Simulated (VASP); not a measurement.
Write the native input for VASP 6.6.1 that does the following.

* Task: single point
* Functional: PBE
* Potentials or basis: VASP PAW PBE potentials, release 64 (B, Pt, Na_pv)
* Cutoff: 520 eV
* k mesh: 3 × 3 × 3
* Occupations: gaussian, width 0.1 eV
* Spin: no spin polarisation
* Dipole correction: no
* Further INCAR settings: ALGO = Normal; EDIFF = 1e-06; NBANDS = 46

The structure of NaB2Pt6 (a cell with a defect) lies in POSCAR:

```
NaB2Pt6
1.0
    2.7455460000      4.7554220000      0.0000000000
   -2.7455460000      4.7554220000      0.0000000000
    0.0000000000      0.0000000000      5.4485260000
B Pt Na
2 6 1
Direct
    0.3356125488      0.3301258441      0.4979822066
    0.6689459522      0.6634592476      0.4979816560
    0.5022791454      0.4967924407      0.2402229520
    0.5022790684     -0.0032072720      0.2402229520
    0.0022787811      0.4967928049      0.2402229520
    0.0022788581      0.4967925177      0.7606670134
    0.5022788581     -0.0032074823      0.7606670134
    0.5022792223      0.4967921535      0.7606670134
    0.0022793275     -0.0032077414     -0.4192117281
```

The input as run:

INCAR

```
ALGO     = Normal         # electronic algorithm
EDIFF    = 1E-6           # SCF threshold, eV
ENCUT    = 520            # plane-wave cutoff, eV
GGA      = PE             # functional
ISIF     = 2              # what is computed and relaxed
ISMEAR   = 0              # smearing method
LASPH    = T              # aspherical terms in the spheres
LCHARG   = F              # write CHGCAR
LREAL    = F              # projectors in reciprocal space
LWAVE    = F              # write WAVECAR
NBANDS   = 46             # bands
NELM     = 100            # most SCF steps
PREC     = Accurate       # precision mode
SIGMA    = 0.1            # smearing width, eV
```

KPOINTS

```
k-points
0
Gamma
  3 3 3
```

Potentials or basis: VASP PAW PBE potentials, release 64 (B, Pt, Na_pv).

Launch:

```sh
$ cat potpaw_PBE.64/B/POTCAR potpaw_PBE.64/Pt/POTCAR potpaw_PBE.64/Na_pv/POTCAR > POTCAR
$ mpirun -np 1 vasp_std > vasp.out
```

Results of the run:

```
Pressure               : 4.8 GPa
Largest force          : 0.493 eV/Å
Band gap on the k mesh : none (metal or under the smearing width)
```

Caveat: the k mesh is coarse (spacing up to 0.44 Å⁻¹), so the values aren't converged.

Run time: 27 s on 1 thread of Intel(R) Xeon(R) 6975P-C (Granite Rapids) (shared host), peak memory 0.26 GiB.
